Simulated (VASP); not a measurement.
**MnS: convergence with the SCF solver and smearing**

Aim: find what the SCF solver and smearing change for MnS, and what they cost. The series runs use PBE. The SCF solver tried: ALGO = Normal; ALGO = Fast; ALGO = VeryFast; ALGO = All; ALGO = Damped; AMIX = 0.1, BMIX = 0.01; AMIX = 0.8; IMIX = 1, AMIX = 0.2. The smearing tried: ISMEAR = 0, SIGMA = 0.01; ISMEAR = 0, SIGMA = 0.05; ISMEAR = 0, SIGMA = 0.1; ISMEAR = 0, SIGMA = 0.2; ISMEAR = 0, SIGMA = 0.5; ISMEAR = 1, SIGMA = 0.01; ISMEAR = 1, SIGMA = 0.05; ISMEAR = 1, SIGMA = 0.1; ISMEAR = 1, SIGMA = 0.2; ISMEAR = 1, SIGMA = 0.5; ISMEAR = -5. The start is a computed cell from the Materials Project.

Calculated with VASP 6.6.1; PBE, spin-polarised from a ferromagnetic start; plane waves and PAW (Mn_pv, S).

### 1. The structure

Symmetry: R-3m, No. 166, trigonal system. Conventional cell: a = 3.660 Å, b = 3.660 Å, c = 8.913 Å, α = 90.00°, β = 90.00°, γ = 120.00°. Nearest to Mn lie 6 S at 2.58 Å. Nearest to S lie 6 Mn at 2.58 Å. Farther neighbours and most contacts between anions are not listed.

### 2. SCF solver: ALGO = Normal

All solvers should reach one answer; they differ in cycles and robustness. PBE, the usual starting point, adds the gradient of the density.

Contents of INCAR:

```
SYSTEM = MnS
PREC = Accurate
ENCUT = 400
EDIFF = 1E-06
NELM = 100
ISMEAR = -1
SIGMA = 0.05
LREAL = .FALSE.
ALGO = Normal
GGA = PE
NBANDS = 32
ISPIN = 2
MAGMOM = 4 4 0 0
LASPH = .TRUE.
LMAXMIX = 4
LORBIT = 11
LWAVE = .FALSE.
LCHARG = .FALSE.
KPAR = 4
ISIF = 2
```

Contents of POSCAR:

```
MnS
1.0
   -3.6599920274      0.0000000000      0.0000000000
    1.8299960137     -3.1696460735      0.0000000000
    1.8299960137      1.0565486912      5.9418405555
Mn S
2 2
Direct
    0.0000000000      0.0000000000      0.0000000000
    0.0000000000      0.5000000000      0.5000000000
    0.4999991000      0.7499995500      0.2499986500
    0.5000009000      0.2500004500      0.7500013500
```

Contents of KPOINTS:

```
Automatic mesh
0
Gamma
9 9 9
0 0 0
```

Potentials, in the order of the species: Mn_pv and S (PBE family, release 64).

The run is started by

```
$ mpirun -np 4 vasp_std
```

What it wrote:

```text
[banner, memory and clock lines left out]
running    4 mpi-ranks, on    1 nodes
 distrk:  each k-point on    1 cores,    4 groups
 distr:  one band on    1 cores,    1 groups

 POSCAR found type information on POSCAR MnS
 POSCAR found :  2 types and       4 ions
 LDA part: xc-table for (Slater+PW92), standard interpolation
 POSCAR, INCAR and KPOINTS ok, starting setup
 FFT: planning ... GRIDC
 FFT: planning ... GRID_SOFT
 FFT: planning ... GRID
 WAVECAR not read
 entering main loop
       N       E                     dE             d eps       ncg     rms          rms(c)
DAV:   1     0.337444577076E+03    0.33744E+03   -0.17896E+04 11768   0.108E+03
DAV:   2    -0.795248536146E+01   -0.34540E+03   -0.32528E+03 11416   0.337E+02
DAV:   3    -0.300269497262E+02   -0.22074E+02   -0.21719E+02 13208   0.928E+01
DAV:   4    -0.304286717973E+02   -0.40172E+00   -0.40127E+00 11696   0.129E+01
DAV:   5    -0.304359539059E+02   -0.72821E-02   -0.72815E-02 13216   0.188E+00    0.165E+01
DAV:   6    -0.282914500812E+02    0.21445E+01   -0.11663E+01 12088   0.347E+01    0.152E+01
DAV:   7    -0.281601831072E+02    0.13127E+00   -0.19001E+00 11736   0.145E+01    0.872E+00
DAV:   8    -0.281666291419E+02   -0.64460E-02   -0.99209E-02 12368   0.208E+00    0.493E+00
DAV:   9    -0.281568287173E+02    0.98004E-02   -0.35332E-02 11752   0.154E+00    0.806E-01
DAV:  10    -0.281606819056E+02   -0.38532E-02   -0.84210E-03 11992   0.586E-01    0.194E-01
DAV:  11    -0.281609096706E+02   -0.22777E-03   -0.10784E-03 11864   0.202E-01    0.124E-01
DAV:  12    -0.281609875690E+02   -0.77898E-04   -0.25159E-04 12008   0.803E-02    0.102E-01
DAV:  14    -0.281610145934E+02   -0.14543E-04   -0.11234E-05 11408   0.213E-02    0.225E-02
DAV:  15    -0.281610161949E+02   -0.16015E-05   -0.45069E-06 12192   0.119E-02    0.387E-03
DAV:  16    -0.281610164870E+02   -0.29211E-06   -0.21620E-07  6152   0.310E-03
   1 F= -.28161016E+02 E0= -.28153778E+02  d E =-.144763E-01  mag=     9.3105
```

Wall time 38 s (4 MPI ranks of Intel Xeon 6975P-C (Granite Rapids), shared host); peak memory 1.2 GiB; 2.4 min of CPU time.

The logs omit lines about the potential files and the build; timing stands in the text.

Parts of OUTCAR (step 2):

```text
ion  position               nearest neighbor table
   1  0.000  0.000  0.000-   3 2.58   4 2.58   4 2.58   3 2.58   4 2.58   3 2.58
   2  0.000  0.500  0.500-   3 2.58   4 2.58   4 2.58   3 2.58   4 2.58   3 2.58
   3  0.500  0.750  0.250-   1 2.58   1 2.58   1 2.58   2 2.58   2 2.58   2 2.58
   4  0.500  0.250  0.750-   1 2.58   1 2.58   1 2.58   2 2.58   2 2.58   2 2.58

  LATTYP: Found a trigonal (rhomboedric) cell.
 ALAT       =     6.3063975243
 COS(alpha) =     0.8315901082

 Subroutine GETGRP returns: Found 12 space group operations
 (whereof 12 operations were pure point group operations)

The static configuration has the point symmetry D_3d.

 Found     85 irreducible k-points:

   k-points           NKPTS =     85   k-points in BZ     NKDIM =     85   number of bands    NBANDS=     32

   dimension x,y,z NGX =    24 NGY =   24 NGZ =   42
   dimension x,y,z NGXF=    48 NGYF=   48 NGZF=   84

   ENCUT  =  400.0 eV  29.40 Ry    5.42 a.u.   5.97  5.97 10.28*2*pi/ulx,y,z

   NELECT =      38.0000    total number of electrons

 k-points in reciprocal lattice and weights: Automatic mesh
   0.00000000  0.00000000  0.00000000       0.001
   0.11111111 -0.00000000  0.00000000       0.008
   0.22222222 -0.00000000  0.00000000       0.008
   0.33333333 -0.00000000 -0.00000000       0.008
   0.44444444 -0.00000000  0.00000000       0.008
   0.00000000  0.11111111 -0.00000000       0.008
   0.11111111  0.11111111  0.00000000       0.016
   0.22222222  0.11111111 -0.00000000       0.016
   0.33333333  0.11111111 -0.00000000       0.016
[...]
0.00000000  0.00000000  0.44444444       0.003
   0.11111111 -0.00000000  0.44444444       0.008

 average (electrostatic) potential at core
       1 -68.2892       2 -68.2886       3 -85.1011       4 -85.1011

 E-fermi :   6.9403

 spin component 1
 k-point     1 :       0.0000    0.0000    0.0000
  band No.  band energies     occupation
    ...
     18       4.0872      1.00000
     19       4.4838      1.00000
     20       4.9983      1.00000
     21       4.9983      1.00000
     22       5.0473      1.00000
     23       7.4002      0.00010
     24       7.4002      0.00010
     25       8.8166      0.00000
     26       9.7183      0.00000
     27      12.2789      0.00000
    ...

 k-point     2 :       0.1111   -0.0000    0.0000
  band No.  band energies     occupation
    ...
     20       4.5379      1.00000
     21       5.4393      1.00000
     22       5.4708      1.00000
     23       6.7743      0.96507
     24       6.9352      0.52517
     25       9.5863      0.00000
     26      10.4666      0.00000
     27      11.8351      0.00000
     28      12.9601      0.00000
     29      14.5871      0.00000
    ...

 k-point     3 :       0.2222   -0.0000    0.0000
  band No.  band energies     occupation
    ...
     20       4.4049      1.00000
     21       5.8382      1.00000
     22       5.9775      1.00000
     23       6.1979      1.00000
     24       6.2156      1.00000
     25      10.2032      0.00000
     26      10.5562      0.00000
     27      12.5241      0.00000
     28      13.8788      0.00000
     29      14.4703      0.00000
    ...

 k-point     4 :       0.3333   -0.0000   -0.0000
  band No.  band energies     occupation
    ...
     20       4.3582      1.00000
     21       4.9824      1.00000
     22       5.1279      1.00000
     23       6.8954      0.71056
     24       6.9006      0.68830
     25       8.9933      0.00000
     26      10.3297      0.00000
     27      12.8164      0.00000
     28      13.2040      0.00000
     29      13.2547      0.00000
    ...

 k-point     5 :       0.4444   -0.0000    0.0000
  band No.  band energies     occupation
    ...
     18       4.0713      1.00000
     19       4.2517      1.00000
     20       4.2528      1.00000
     21       4.4527      1.00000
     22       4.7765      1.00000
     23       7.3376      0.00035
     24       7.3417      0.00033
     25       7.9851      0.00000
     26       9.8450      0.00000
     27      12.4194      0.00000
    ...

 k-point     6 :       0.0000    0.1111   -0.0000
  band No.  band energies     occupation
    ...
     19       4.4562      1.00000
     20       4.7496      1.00000
     21       5.1530      1.00000
     22       5.4428      1.00000
     23       6.6017      0.99885
     24       7.1718      0.00964
     25       9.5802      0.00000
     26      10.4035      0.00000
     27      12.0091      0.00000
     28      12.7433      0.00000
    ...

  Total       -0.9779159     -0.9779159     -0.7629331      0.0000000     -0.0000000      0.0000000
  in kB      -22.7300395    -22.7300395    -17.7331203      0.0000000     -0.0000000      0.0000000
  external PRESSURE =     -21.0643998 kB  Pullay stress =       0.0000000 kB

  energy-cutoff  :      400.00
  volume of cell :       68.93
      direct lattice vectors                 reciprocal lattice vectors
    -3.659992027  0.000000000  0.000000000    -0.273224639 -0.157746319  0.112198680
     1.829996014 -3.169646074  0.000000000     0.000000000 -0.315492638  0.056099340
     1.829996014  1.056548691  5.941840555     0.000000000  0.000000000  0.168298020

 POSITION                                       TOTAL-FORCE (eV/Angst)
 -----------------------------------------------------------------------------------
      0.00000      0.00000      0.00000        -0.000000     -0.000000      0.000000
      1.83000     -1.05655      2.97092        -0.000000     -0.000000     -0.000000
      0.00000     -2.11310      1.48545        -0.000000      0.000000      0.000000
     -0.00000      0.00000      4.45639         0.000000      0.000000      0.000000
 -----------------------------------------------------------------------------------
    total drift:                                0.000000      0.000000      0.000000

  FREE ENERGIE OF THE ION-ELECTRON SYSTEM (eV)
  ---------------------------------------------------
  free  energy   TOTEN  =       -28.1610164870 eV

  energy  without entropy=      -28.1465402300  energy(sigma->0) =      -28.15377836

 total charge
# of ion       s       p       d       tot
------------------------------------------
    1        0.219   6.170   4.939  11.329
    2        0.219   6.170   4.939  11.329
    3        1.328   2.404   0.000   3.732
    4        1.328   2.404   0.000   3.732
--------------------------------------------------
tot          3.094  17.149   9.878  30.122

 magnetization (x)
# of ion       s       p       d       tot
------------------------------------------
    1        0.052   0.040   4.122   4.214
    2        0.052   0.040   4.122   4.214
    3        0.027   0.075   0.000   0.102
    4        0.027   0.075   0.000   0.102
--------------------------------------------------
tot          0.158   0.229   8.244   8.632

[... 6 further parts left out ...]
```

The magnetic state follows from one typed start and may not be the lowest.

This step gave:

```yaml
scf_cycles: 16
electrons: 38
bands: 32
irreducible_k_points: 85
symmetry_operations: 12
free_energy_toten: -28.16 eV
energy_at_zero_smearing: -28.15 eV
fermi_energy: 6.940 eV
pressure: -2.106 GPa
moment_of_the_cell_from_the_last_line_of_the_log: 9.310 μB
metallic: yes
```

Spin moment in the PAW sphere by atom:

```csv
atom,spin moment in the PAW sphere (μB)
Mn1,4.21
Mn2,4.21
S3,0.10
S4,0.10
```

The series starts at -7.0384 eV an atom and -2.11 GPa, after 16 cycles in 38 s.

### 3. SCF solver: ALGO = Fast

INCAR: that of step 2 with these lines changed.

```diff
@@ -8,3 +8,3 @@
 LREAL = .FALSE.
-ALGO = Normal
+ALGO = Fast
 GGA = PE
```

POSCAR is that of step 2.

KPOINTS is that of step 2.

The run is started by

```
$ mpirun -np 4 vasp_std
```

What it wrote:

```text
[... set-up lines as in an earlier step ...]
 entering main loop
       N       E                     dE             d eps       ncg     rms          rms(c)
[... 5 cycles as in an earlier step ...]
RMM:   6    -0.283303449463E+02    0.21056E+01   -0.12325E+01 11913   0.215E+01    0.160E+01
RMM:   7    -0.281617047497E+02    0.16864E+00   -0.10757E+00 11656   0.679E+00    0.866E+00
RMM:   8    -0.281606800739E+02    0.10247E-02   -0.14512E-01 12547   0.228E+00    0.464E+00
RMM:   9    -0.281577013372E+02    0.29787E-02   -0.57882E-02 12476   0.159E+00    0.545E-01
[...]
RMM:  14    -0.281610037152E+02   -0.24928E-04   -0.63371E-05 12202   0.542E-02    0.628E-02
RMM:  15    -0.281610158603E+02   -0.12145E-04   -0.22046E-05 12231   0.302E-02    0.203E-02
RMM:  16    -0.281610164487E+02   -0.58843E-06   -0.35769E-06 11152   0.123E-02
   1 F= -.28161016E+02 E0= -.28153780E+02  d E =-.144738E-01  mag=     9.3106
```

It took 45 s on 4 MPI ranks; peak memory 1.2 GiB; 2.8 min of CPU time.

From OUTCAR (step 3):

```text
  Total       -0.9732130     -0.9732130     -0.7582467      0.0000000     -0.0000000      0.0000000
  in kB      -22.6207288    -22.6207288    -17.6241928      0.0000000     -0.0000000      0.0000000
  external PRESSURE =     -20.9552168 kB  Pullay stress =       0.0000000 kB

 POSITION                                       TOTAL-FORCE (eV/Angst)
 -----------------------------------------------------------------------------------
      0.00000      0.00000      0.00000         0.000000      0.000000     -0.000000
      1.83000     -1.05655      2.97092        -0.000000     -0.000000      0.000000
      0.00000     -2.11310      1.48545         0.000000      0.000000     -0.000000
     -0.00000      0.00000      4.45639        -0.000000      0.000000     -0.000000
 -----------------------------------------------------------------------------------
    total drift:                                0.000000      0.000000      0.000000

  FREE ENERGIE OF THE ION-ELECTRON SYSTEM (eV)
  ---------------------------------------------------
  free  energy   TOTEN  =       -28.1610164487 eV

  energy  without entropy=      -28.1465426229  energy(sigma->0) =      -28.15377954

[... 3 parts as in an earlier step ...]

[... 1 further part left out ...]
[key lines of the parts left out:]
E-fermi :   6.9402
```

Against the first of the series the energy stays within 0.01 meV an atom; the pressure moves by +0.01 GPa, after 16 cycles in 45 s.

### 4. SCF solver: ALGO = VeryFast

INCAR: that of step 3 with these lines changed.

```diff
@@ -8,3 +8,3 @@
 LREAL = .FALSE.
-ALGO = Fast
+ALGO = VeryFast
 GGA = PE
```

POSCAR is that of step 3.

KPOINTS is that of step 3.

The run is started by

```
$ mpirun -np 4 vasp_std
```

What it wrote:

```text
[... set-up lines as in an earlier step ...]
 entering main loop
       N       E                     dE             d eps       ncg     rms          rms(c)
RMM:   1    -0.436277731993E+02   -0.43628E+02   -0.18258E+04  5440   0.960E+02
RMM:   2    -0.500343976367E+02   -0.64066E+01   -0.35394E+03  5440   0.275E+02
RMM:   3    -0.198143398830E+02    0.30220E+02   -0.54704E+02  5440   0.136E+02
RMM:   4    -0.279414728248E+02   -0.81271E+01   -0.80899E+01  5440   0.589E+01
[...]
RMM:  22    -0.281610181488E+02   -0.44062E-05   -0.73777E-06 11791   0.183E-02    0.217E-02
RMM:  23    -0.281610163870E+02    0.17618E-05   -0.29151E-06 10795   0.965E-03    0.493E-03
RMM:  24    -0.281610164258E+02   -0.38857E-07   -0.52001E-07  8164   0.463E-03
   1 F= -.28161016E+02 E0= -.28153778E+02  d E =-.144766E-01  mag=     9.3104
```

Elapsed: 59 s, on 4 MPI ranks; peak memory 1.2 GiB; 3.7 min of CPU time.

Parts of OUTCAR (step 4):

```text
  Total       -0.9776858     -0.9776858     -0.7627485      0.0000000     -0.0000000      0.0000000
  in kB      -22.7246913    -22.7246913    -17.7288285      0.0000000     -0.0000000      0.0000000
  external PRESSURE =     -21.0594037 kB  Pullay stress =       0.0000000 kB

 POSITION                                       TOTAL-FORCE (eV/Angst)
 -----------------------------------------------------------------------------------
      0.00000      0.00000      0.00000         0.000000      0.000000      0.000000
      1.83000     -1.05655      2.97092         0.000000     -0.000000     -0.000000
      0.00000     -2.11310      1.48545         0.000000     -0.000000      0.000000
     -0.00000      0.00000      4.45639        -0.000000     -0.000000      0.000000
 -----------------------------------------------------------------------------------
    total drift:                                0.000000      0.000000      0.000000

  FREE ENERGIE OF THE ION-ELECTRON SYSTEM (eV)
  ---------------------------------------------------
  free  energy   TOTEN  =       -28.1610164258 eV

  energy  without entropy=      -28.1465398408  energy(sigma->0) =      -28.15377813

[... 3 parts as in an earlier step ...]

[... 1 further part left out ...]
[key lines of the parts left out:]
E-fermi :   6.9403
```

Against the first of the series the energy stays within 0.01 meV an atom and the pressure within 0.01 GPa, after 24 cycles in 59 s.

### 5. SCF solver: ALGO = All

INCAR: that of step 4 with these lines changed.

```diff
@@ -8,3 +8,3 @@
 LREAL = .FALSE.
-ALGO = VeryFast
+ALGO = All
 GGA = PE
```

POSCAR is that of step 4.

KPOINTS is that of step 4.

The run is started by

```
$ mpirun -np 4 vasp_std
```

What it wrote:

```text
[... set-up lines as in an earlier step ...]
 entering main loop
       N       E                     dE             d eps       ncg     rms           ort
DAV:   1     0.337444577076E+03    0.33744E+03   -0.18572E+04  2720   0.119E+03
DAV:   2    -0.795248536146E+01   -0.34540E+03   -0.32528E+03  2720   0.337E+02
DAV:   3    -0.300269497262E+02   -0.22074E+02   -0.21719E+02  2720   0.928E+01
DAV:   4    -0.304286717973E+02   -0.40172E+00   -0.40127E+00  2720   0.129E+01
DAV:   5    -0.304359539059E+02   -0.72821E-02   -0.72815E-02  2720   0.188E+00
SDA:   6    -0.199039782891E+02    0.10532E+02   -0.72815E-02  2720   0.532E+02   0.000E+00
 gam= 0.000 g(H,U,f)=  0.295E+02 0.216E+02 0.216E+01 ort(H,U,f) = 0.000E+00 0.000E+00 0.000E+00
 gam= 0.000 trial= 0.400  step=  0.2672 mean=  0.4000
CGA:   7    -0.268158209536E+02   -0.69118E+01   -0.71132E+01  2720   0.506E+01   0.381E+00
 gam= 0.095 g(H,U,f)=  0.364E+01 0.140E+01 0.252E-01 ort(H,U,f) =-0.493E+01 0.524E+01 0.784E-01
 gam= 0.095 trial= 0.387  step=  0.4061 mean=  0.3867
[...]
gam= 0.290 trial= 0.494  step=  0.6802 mean=  0.4943
CGA:  15    -0.281609835534E+02   -0.13555E-03   -0.13586E-03  2720   0.866E-04  -0.354E-05
 gam= 0.218 g(H,U,f)=  0.815E-04 0.379E-05 0.137E-05 ort(H,U,f) =-0.188E-04 0.122E-06 0.151E-04
 gam= 0.218 trial= 0.513  step=  0.6310 mean=  0.5129
CGA:  16    -0.281610105365E+02   -0.26983E-04   -0.27082E-04  2720   0.148E-04  -0.167E-05
 gam= 0.171 g(H,U,f)=  0.136E-04 0.104E-05 0.130E-06 ort(H,U,f) =-0.454E-05 0.150E-05 0.138E-05
 gam= 0.171 trial= 0.525  step=  0.6208 mean=  0.5247
CGA:  17    -0.281610150754E+02   -0.45389E-05   -0.45108E-05  2720   0.283E-05   0.567E-06
 gam= 0.191 g(H,U,f)=  0.239E-05 0.427E-06 0.103E-07 ort(H,U,f) =-0.132E-06 0.632E-06 0.663E-07
 gam= 0.191 trial= 0.534  step=  0.6901 mean=  0.5343
CGA:  18    -0.281610160793E+02   -0.10039E-05   -0.10129E-05  2720   0.779E-06  -0.117E-06
 gam= 0.275 g(H,U,f)=  0.658E-06 0.112E-06 0.865E-08 ort(H,U,f) =-0.275E-06 0.134E-06 0.236E-07
 gam= 0.275 trial= 0.550  step=  0.8335 mean=  0.5499
CGA:  19    -0.281610163655E+02   -0.28622E-06   -0.31109E-06  2720   0.337E-06  -0.175E-06
 gam= 0.433 g(H,U,f)=  0.288E-06 0.462E-07 0.258E-08 ort(H,U,f) =-0.202E-06 0.333E-07-0.602E-08
 gam= 0.433 trial= 0.578  step=  0.5616 mean=  0.5783
 final diagonalization occupied
   1 F= -.28161016E+02 E0= -.28153780E+02  d E =-.144734E-01  mag=     9.3105
```

The job ended after 54 s (4 MPI ranks; peak memory 2 GiB; 3.4 min of CPU time).

OUTCAR, selected parts (step 5):

```text
  Total       -0.9751899     -0.9751899     -0.7601845      0.0000000     -0.0000000      0.0000000
  in kB      -22.6666784    -22.6666784    -17.6692326      0.0000000     -0.0000000      0.0000000
  external PRESSURE =     -21.0008632 kB  Pullay stress =       0.0000000 kB

 POSITION                                       TOTAL-FORCE (eV/Angst)
 -----------------------------------------------------------------------------------
      0.00000      0.00000      0.00000         0.000000     -0.000000     -0.000000
      1.83000     -1.05655      2.97092         0.000000     -0.000000      0.000000
      0.00000     -2.11310      1.48545        -0.000000      0.000000     -0.000000
     -0.00000      0.00000      4.45639        -0.000000      0.000000     -0.000000
 -----------------------------------------------------------------------------------
    total drift:                                0.000000      0.000000      0.000000

  FREE ENERGIE OF THE ION-ELECTRON SYSTEM (eV)
  ---------------------------------------------------
  free  energy   TOTEN  =       -28.1610163655 eV

  energy  without entropy=      -28.1465429582  energy(sigma->0) =      -28.15377966

[... 3 parts as in an earlier step ...]

[... 1 further part left out ...]
[key lines of the parts left out:]
E-fermi :   6.9404
```

Against the first of the series the energy stays within 0.01 meV an atom; the pressure moves by +0.01 GPa, after 19 cycles in 54 s.

(Continued in part 2 of 4.)

[Lines on the potential files, build, host, timing and source positions are cut from VASP's logs without a mark.]

[Logs are printed without paths, hosts, clocks, repeated set-up lines and the standing remarks that a program may print on its own settings, such as how far it seeks lower states.]

[Hosts, paths, dates, database ids (printed as entryN), source tags and the programs' standing remarks are cut or masked in the printed files.]

[A measured line is paired with the nearest computed mode of its activity, which favours agreement.]

[In band tables of VASP the shares of atoms and orbitals are scaled to a sum of 1 inside the atoms' spheres.]
